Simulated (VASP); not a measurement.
# YTe (I4/mmm) in VASP: notebook

YTe is run at these levels: r2SCAN; tasks: single point.

Everything below comes from runs of VASP 6.6.1. Logs are shortened: lines on timing, memory, paths and dates and some standing lists are left out, and cuts for length are marked.

### 1 The cell of the first run

The structure is tetragonal, space group I4/mmm (No. 139). The conventional cell has a = 4.310 Å, b = 4.310 Å, c = 5.729 Å, α = 90.00°, β = 90.00°, γ = 90.00°. Within 3.8 Å of Y (site symmetry 4/mmm) lie 6 Te at 2.86 to 3.05 Å. Te (site symmetry 4/mmm) has 6 Y at 2.86 to 3.05 Å within 3.8 Å.

### 2 Single point, r2SCAN (strain -0.0600 x Voigt [0, 1, 0, 0, 0, 0])

POSCAR

```
YTe
1.0
    0.0000000000      2.8646500000      3.0475000000
    3.0475000000      0.0000000000      3.0475000000
    3.0475000000      2.8646500000      0.0000000000
Y Te
1 1
Direct
    0.0000000000      0.0000000000      0.0000000000
    0.5000000000      0.5000000000      0.5000000000
```

INCAR.step1

```
SYSTEM = YTe
PREC = Accurate
ENCUT = 520
ISMEAR = 0
SIGMA = 0.15
LREAL = .False.
LASPH = .True.
NELM = 80
NBANDS = 16
GGA = PE
ALGO = Normal
EDIFF = 1E-4
LWAVE = .True.
LCHARG = .False.
```

INCAR.step2

```
SYSTEM = YTe
PREC = Accurate
ENCUT = 520
EDIFF = 1E-6
ISMEAR = 0
SIGMA = 0.15
LREAL = .False.
LASPH = .True.
NELM = 80
ALGO = Normal
ISIF = 2
LWAVE = .False.
LCHARG = .False.
METAGGA = R2SCAN
LMIXTAU = .True.
NBANDS = 16
ISTART = 1
```

KPOINTS

```
Automatic mesh
0
Gamma
  14 14 14
  0 0 0
```

Potentials or basis: VASP PAW PBE potentials, release 64 (Y_sv, Te).

Started as:

```
cat potpaw_PBE.64/Y_sv/POTCAR potpaw_PBE.64/Te/POTCAR > POTCAR
cp INCAR.step1 INCAR
mpirun -np 1 vasp_std > vasp.out
cp INCAR.step2 INCAR
mpirun -np 1 vasp_std > vasp.out
```

OUTCAR:

```text
SYSTEM = YTe
   PREC = Accurate
   ENCUT = 520
   EDIFF = 1E-6
   ISMEAR = 0
   LREAL = .False.
   LASPH = .True.
   NELM = 80
   ISIF = 2
   METAGGA = R2SCAN
   ISTART = 1

 ion  position               nearest neighbor table
   1  0.000  0.000  0.000-   2 2.86   2 2.86   2 3.05   2 3.05   2 3.05   2 3.05
   2  0.500  0.500  0.500-   1 2.86   1 2.86   1 3.05   1 3.05   1 3.05   1 3.05

  LATTYP: Found a body centered tetragonal cell.
 ALAT       =     4.3098158313
 C/A-ratio  =     1.3293607486

  Lattice vectors:

 A1 = (   0.0000000000,  -2.8646500000,   3.0475000000)
 A2 = (   0.0000000000,  -2.8646500000,  -3.0475000000)
 A3 = (   3.0475000000,   2.8646500000,   0.0000000000)

Analysis of symmetry for initial positions (statically):
=====================================================================
 Subroutine PRICEL returns:
 Original cell was already a primitive cell.

 Routine SETGRP: Setting up the symmetry group for a
 body centered tetragonal supercell.

 Subroutine GETGRP returns: Found 16 space group operations
 (whereof 16 operations were pure point group operations)
 out of a pool of 16 trial point group operations.

The static configuration has the point symmetry D_4h.

Analysis of symmetry for dynamics (positions and initial velocities):
=====================================================================
 Subroutine PRICEL returns:
 Original cell was already a primitive cell.

 Routine SETGRP: Setting up the symmetry group for a
 body centered tetragonal supercell.

 Subroutine GETGRP returns: Found 16 space group operations
 (whereof 16 operations were pure point group operations)
 out of a pool of 16 trial point group operations.

The dynamic configuration has the point symmetry D_4h.

 Subroutine INISYM returns: Found 16 space group operations
 (whereof 16 operations are pure point group operations),
 and found     1 'primitive' translations

----------------------------------------------------------------------------------------

                                     Primitive cell

  volume of cell :      53.2095

  direct lattice vectors                    reciprocal lattice vectors
     0.000000000  2.864650000  3.047500000    -0.164068909  0.174541392  0.164068909
     3.047500000  0.000000000  3.047500000     0.164068909 -0.174541392  0.164068909
     3.047500000  2.864650000  0.000000000     0.164068909  0.174541392 -0.164068909

  length of vectors
     4.182520278  4.309815831  4.182520278     0.290347915  0.290347915  0.290347915

  position of ions in fractional coordinates (direct lattice)
     0.000000000  0.000000000  0.000000000
     0.500000000  0.500000000  0.500000000

  ion indices of the primitive-cell ions
   primitive index   ion index
                 1           1
                 2           2

----------------------------------------------------------------------------------------

 KPOINTS: Automatic mesh

Automatic generation of k-mesh.
 Grid dimensions read from file:
 generate k-points for:   14   14   14

 Generating k-lattice:

  Cartesian coordinates                     Fractional coordinates (reciprocal lattice)
    -0.011719208  0.012467242  0.011719208     0.071428571  0.000000000  0.000000000
     0.011719208 -0.012467242  0.011719208     0.000000000  0.071428571  0.000000000
     0.011719208  0.012467242 -0.011719208     0.000000000  0.000000000  0.071428571

  Length of vectors
     0.020739137  0.020739137  0.020739137

  Shift w.r.t. Gamma in fractional coordinates (k-lattice)
     0.000000000  0.000000000  0.000000000

 Subroutine IBZKPT returns following result:
 ===========================================

 Found    244 irreducible k-points:

 Following reciprocal coordinates:
            Coordinates               Weight
  0.000000  0.000000  0.000000      1.000000
  0.071429  0.000000  0.000000      8.000000
  0.142857  0.000000  0.000000      8.000000
  0.214286  0.000000  0.000000      8.000000
  0.285714  0.000000  0.000000      8.000000
  0.357143  0.000000  0.000000      8.000000
[... 16 lines left out ...]
  0.214286  0.142857  0.000000     16.000000
  0.285714  0.142857  0.000000     16.000000
 [... further k-points ...]
   k-points           NKPTS =    244   k-points in BZ     NKDIM =    244   number of bands    NBANDS=     16
   number of dos      NEDOS =    301   number of ions     NIONS =      2
   total plane-waves  NPLWV =  32768
   dimension x,y,z NGX =    32 NGY =   32 NGZ =   32
   dimension x,y,z NGXF=    64 NGYF=   64 NGZF=   64
   ions per type =               1   1
   NGX,Y,Z   is equivalent  to a cutoff of  12.72, 12.34, 12.72 a.u.
   NGXF,Y,Z  is equivalent  to a cutoff of  25.44, 24.69, 25.44 a.u.
 SYSTEM =  YTe
   PREC   = accura    normal or accurate (medium, high low for compatibility)
   ISTART =      1    job   : 0-new  1-cont  2-samecut
   ICHARG =      0    charge: 1-file 2-atom 10-const
   ISPIN  =      1    spin polarized calculation?
   LNONCOLLINEAR =      F non collinear calculations
   LSORBIT =      F    spin-orbit coupling
   LASPH  =      T    aspherical Exc in radial PAW
   ENCUT  =  520.0 eV  38.22 Ry    6.18 a.u.   7.78  8.01  7.78*2*pi/ulx,y,z
   NELM   =     80;   NELMIN=  2; NELMDL=  0     # of ELM steps
   EDIFF  = 0.1E-05   stopping-criterion for ELM
   LREAL  =      F    real-space projection
   EDIFFG = 0.1E-04   stopping-criterion for IOM
   NSW    =      0    number of steps for IOM
   IBRION =     -1    ionic relax: 0-MD 1-quasi-New 2-CG
   NFREE  =      0    steps in history (QN), initial steepest desc. (CG)
   ISIF   =      2    stress and relaxation
   ISYM   =      2    0-nonsym 1-usesym 2-fastsym
   POTIM  = 0.5000    time-step for ionic-motion
   TEBEG  =    0.0;   TEEND  =   0.0 temperature during run
   PSTRESS=    0.0 pullay stress
   NELECT =      17.0000    total number of electrons
   NUPDOWN=      -1.0000    fix difference up-down
   EMIN   =  10.00;   EMAX   =-10.00  energy-range for DOS
   EFERMI =   0.00;   METHOD = LEGACY
   ISMEAR =     0;   SIGMA  =   0.15  broadening in eV -4-tet -1-fermi 0-gaus
   EFERMI_NEDOS =   21; number of points for ismear=-14 and -15
   IALGO  =     38    algorithm
   IMIX   =      4    mixing-type and parameters
     AMIX     =   0.40;   BMIX     =  1.00
     AMIX_MAG =   1.60;   BMIX_MAG =  1.00
  volume/ion in A,a.u.               =      26.60       179.54
  Fermi-wavevector in a.u.,A,eV,Ry     =   1.119167  2.114919 17.041763  1.252534
  Thomas-Fermi vector in A             =   2.255804
   LORBIT       =      0    0 simple, 1 ext, 2 COOP (PROOUT), +10 PAW based schemes
   METAGGA = R2SCAN    functional components
   LHFCALC =     F    Hartree Fock is set to
   AEXX    =    0.0000 exact exchange contribution
   IVDW    =     0    specifies the selected vdW correction
   LEPSILON=     F    determine dielectric tensor
   LRPA    =     F    only Hartree local field effects (RPA)
 non-spin polarized calculation
 Gauss-broadening in eV      SIGMA  =   0.15
  energy-cutoff  :      520.00
  volume of cell :       53.21
 maximum number of plane-waves:      1452
   NGX = 15   NGY = 17   NGZ = 15

 number of electron      16.9999998 magnetization

 Free energy of the ion-electron system (eV)
  ---------------------------------------------------
  ext. energy  EPLUGINS =         0.00000000
  ---------------------------------------------------
  free energy    TOTEN  =       -48.53864056 eV

  energy without entropy =      -48.52745849  energy(sigma->0) =      -48.53304952

 E-fermi :   7.8024     XC(G=0): -10.6832

 val. band max:        7.7922364927   @ k =  -0.1429   0.0000   0.0714
 cond. band min:       7.8225394890   @ k =   0.5000   0.2143   0.0000
 fundamental gap:      0.0303029963
 Fermi energy:         7.8023978199

 k-point     1 :       0.0000    0.0000    0.0000
  band No.  band energies     occupation
      1     -37.5289      2.00000
      2     -16.9233      2.00000
      3     -16.8884      2.00000
      4     -16.8884      2.00000
      5      -6.4581      2.00000
      6       5.1951      2.00000
[... 8 lines left out ...]
     15      13.3908      0.00000
     16      18.3054      0.00000

 k-point     2 :       0.0714    0.0000    0.0000
  band No.  band energies     occupation
      1     -37.5284      2.00000
      2     -16.9283      2.00000
      3     -16.8935      2.00000
      4     -16.8892      2.00000
      5      -6.4015      2.00000
      6       4.8205      2.00000
[... 8 lines left out ...]
     15      13.5913      0.00000
     16      17.6032      0.00000

 k-point     3 :       0.1429    0.0000    0.0000
  band No.  band energies     occupation
      1     -37.5269      2.00000
      2     -16.9493      2.00000
      3     -16.9004      2.00000
      4     -16.8917      2.00000
      5      -6.2378      2.00000
      6       3.9701      2.00000
[... 8 lines left out ...]
     15      14.0989      0.00000
     16      16.5832      0.00000

 k-point     4 :       0.2143    0.0000    0.0000
  band No.  band energies     occupation
      1     -37.5249      2.00000
      2     -16.9869      2.00000
      3     -16.9026      2.00000
      4     -16.8951      2.00000
      5      -5.9865      2.00000
      6       3.0218      2.00000
[... 8 lines left out ...]
     15      14.4898      0.00000
     16      16.1029      0.00000

 k-point     5 :       0.2857    0.0000    0.0000
  band No.  band energies     occupation
      1     -37.5225      2.00000
      2     -17.0304      2.00000
      3     -16.9024      2.00000
      4     -16.8990      2.00000
      5      -5.6816      2.00000
      6       2.1379      2.00000
[... 8 lines left out ...]
     15      14.8667      0.00000
     16      14.9817      0.00000

 k-point     6 :       0.3571    0.0000    0.0000
  band No.  band energies     occupation
      1     -37.5205      2.00000
      2     -17.0695      2.00000
      3     -16.9024      2.00000
      4     -16.9017      2.00000
      5      -5.3749      2.00000
      6       1.4092      2.00000
[... 8 lines left out ...]
     15      13.9904      0.00000
     16      14.5563      0.00000

 k-point     7 :       0.4286    0.0000    0.0000
  band No.  band energies     occupation
      1     -37.5190      2.00000
      2     -17.0964      2.00000
      3     -16.9048      2.00000
      4     -16.9010      2.00000
      5      -5.1382      2.00000
      6       0.9181      2.00000
[... 8 lines left out ...]
     15      13.4457      0.00000
     16      14.0758      0.00000

 k-point     8 :       0.5000    0.0000    0.0000
  band No.  band energies     occupation
      1     -37.5185      2.00000
      2     -17.1059      2.00000
      3     -16.9057      2.00000
      4     -16.9008      2.00000
      5      -5.0473      2.00000
      6       0.7425      2.00000
[... 8 lines left out ...]
     15      13.4977      0.00000
     16      14.0963      0.00000

 k-point     9 :       0.0714    0.0714    0.0000
  band No.  band energies     occupation
      1     -37.5283      2.00000
      2     -16.9265      2.00000
      3     -16.8967      2.00000
      4     -16.8903      2.00000
      5      -6.3930      2.00000
      6       4.5462      2.00000
[... 8 lines left out ...]
     15      13.6397      0.00000
     16      17.4371      0.00000
[... 172 lines left out ...]
 k-point    19 :      -0.2143    0.0714   -0.0000
  band No.  band energies     occupation
      1     -37.5237      2.00000
      2     -17.0069      2.00000
      3     -16.9051      2.00000
      4     -16.8972      2.00000
      5      -5.8347      2.00000
      6       2.5997      2.00000
[... 8 lines left out ...]
     15      14.6803      0.00000
     16      15.4021      0.00000

 k-point    20 :      -0.1429    0.0714    0.0000
  band No.  band energies     occupation
      1     -37.5258      2.00000
      2     -16.9685      2.00000
      3     -16.9002      2.00000
      4     -16.8959      2.00000
      5      -6.1040      2.00000
      6       3.4554      2.00000
[... 8 lines left out ...]
     15      14.4068      0.00000
     16      16.0760      0.00000

 k-point    21 :      -0.0714    0.0714   -0.0000
  band No.  band energies     occupation
      1     -37.5275      2.00000
      2     -16.9410      2.00000
      3     -16.8947      2.00000
      4     -16.8937      2.00000
      5      -6.3013      2.00000
      6       4.2690      2.00000
[... 8 lines left out ...]
     15      13.9111      0.00000
     16      17.1189      0.00000

 k-point    22 :       0.1429    0.1429    0.0000
  band No.  band energies     occupation
      1     -37.5264      2.00000
      2     -16.9353      2.00000
      3     -16.9191      2.00000
      4     -16.8958      2.00000
      5      -6.2168      2.00000
      6       3.4861      2.00000
[... 8 lines left out ...]
     15      14.3122      0.00000
     16      16.3002      0.00000

 k-point    23 :       0.2143    0.1429    0.0000
  band No.  band energies     occupation
      1     -37.5249      2.00000
      2     -16.9564      2.00000
      3     -16.9248      2.00000
      4     -16.8992      2.00000
      5      -6.0655      2.00000
      6       2.9610      2.00000
[... 8 lines left out ...]
     15      14.7495      0.00000
     16      15.2535      0.00000

 k-point    24 :       0.2857    0.1429    0.0000
  band No.  band energies     occupation
      1     -37.5229      2.00000
      2     -16.9928      2.00000
      3     -16.9243      2.00000
      4     -16.9033      2.00000
      5      -5.8430      2.00000
      6       2.4228      2.00000
[... 8 lines left out ...]
     15      14.5018      0.00000
     16      15.1524      0.00000

 [... further k-points ...]

------------------------ aborting loop because EDIFF is reached ----------------------------------------

  FORCE on cell =-STRESS in cart. coord.  units (eV):
  Direction    XX          YY          ZZ          XY          YZ          ZX
  --------------------------------------------------------------------------------------
  -------------------------------------------------------------------------------------
  Total        1.2221120      6.2614097      1.2221120      0.0000000      0.0000000      0.0000000
  in kB       36.7987112    188.5357492     36.7987112      0.0000000      0.0000000      0.0000000
  external PRESSURE =      87.3777239 kB  Pullay stress =       0.0000000 kB

 VOLUME and BASIS-vectors are now :
 -----------------------------------------------------------------------------
  energy-cutoff  :      520.00
  volume of cell :       53.21
      direct lattice vectors                 reciprocal lattice vectors
     0.000000000  2.864650000  3.047500000    -0.164068909  0.174541392  0.164068909
     3.047500000  0.000000000  3.047500000     0.164068909 -0.174541392  0.164068909
     3.047500000  2.864650000  0.000000000     0.164068909  0.174541392 -0.164068909

 POSITION                                       TOTAL-FORCE (eV/Angst)
 -----------------------------------------------------------------------------------
      0.00000      0.00000      0.00000         0.000000      0.000000     -0.000000
      3.04750      2.86465      3.04750        -0.000000     -0.000000      0.000000
 -----------------------------------------------------------------------------------
    total drift:                                0.000000     -0.000000     -0.000000

  FREE ENERGIE OF THE ION-ELECTRON SYSTEM (eV)
  ---------------------------------------------------
  free  energy   TOTEN  =       -48.5386405605 eV

  energy  without entropy=      -48.5274584859  energy(sigma->0) =      -48.53304952
```

It took 7.6 min on 1 thread of Intel Xeon 6975P-C, shared host; peak memory 0.38 GiB.

What came out:

```yaml
Free_energy: -48.5386 eV
Pressure: 8.7 GPa
```

Caveat: the cell differs from its parent crystal (strain -0.0600 x Voigt [0, 1, 0, 0, 0, 0]); the PAW data sets were made with another functional, which shifts forces and pressure a little; spin-orbit coupling is left out, which moves the levels of the heavy elements.

[end of part 1 of 2]
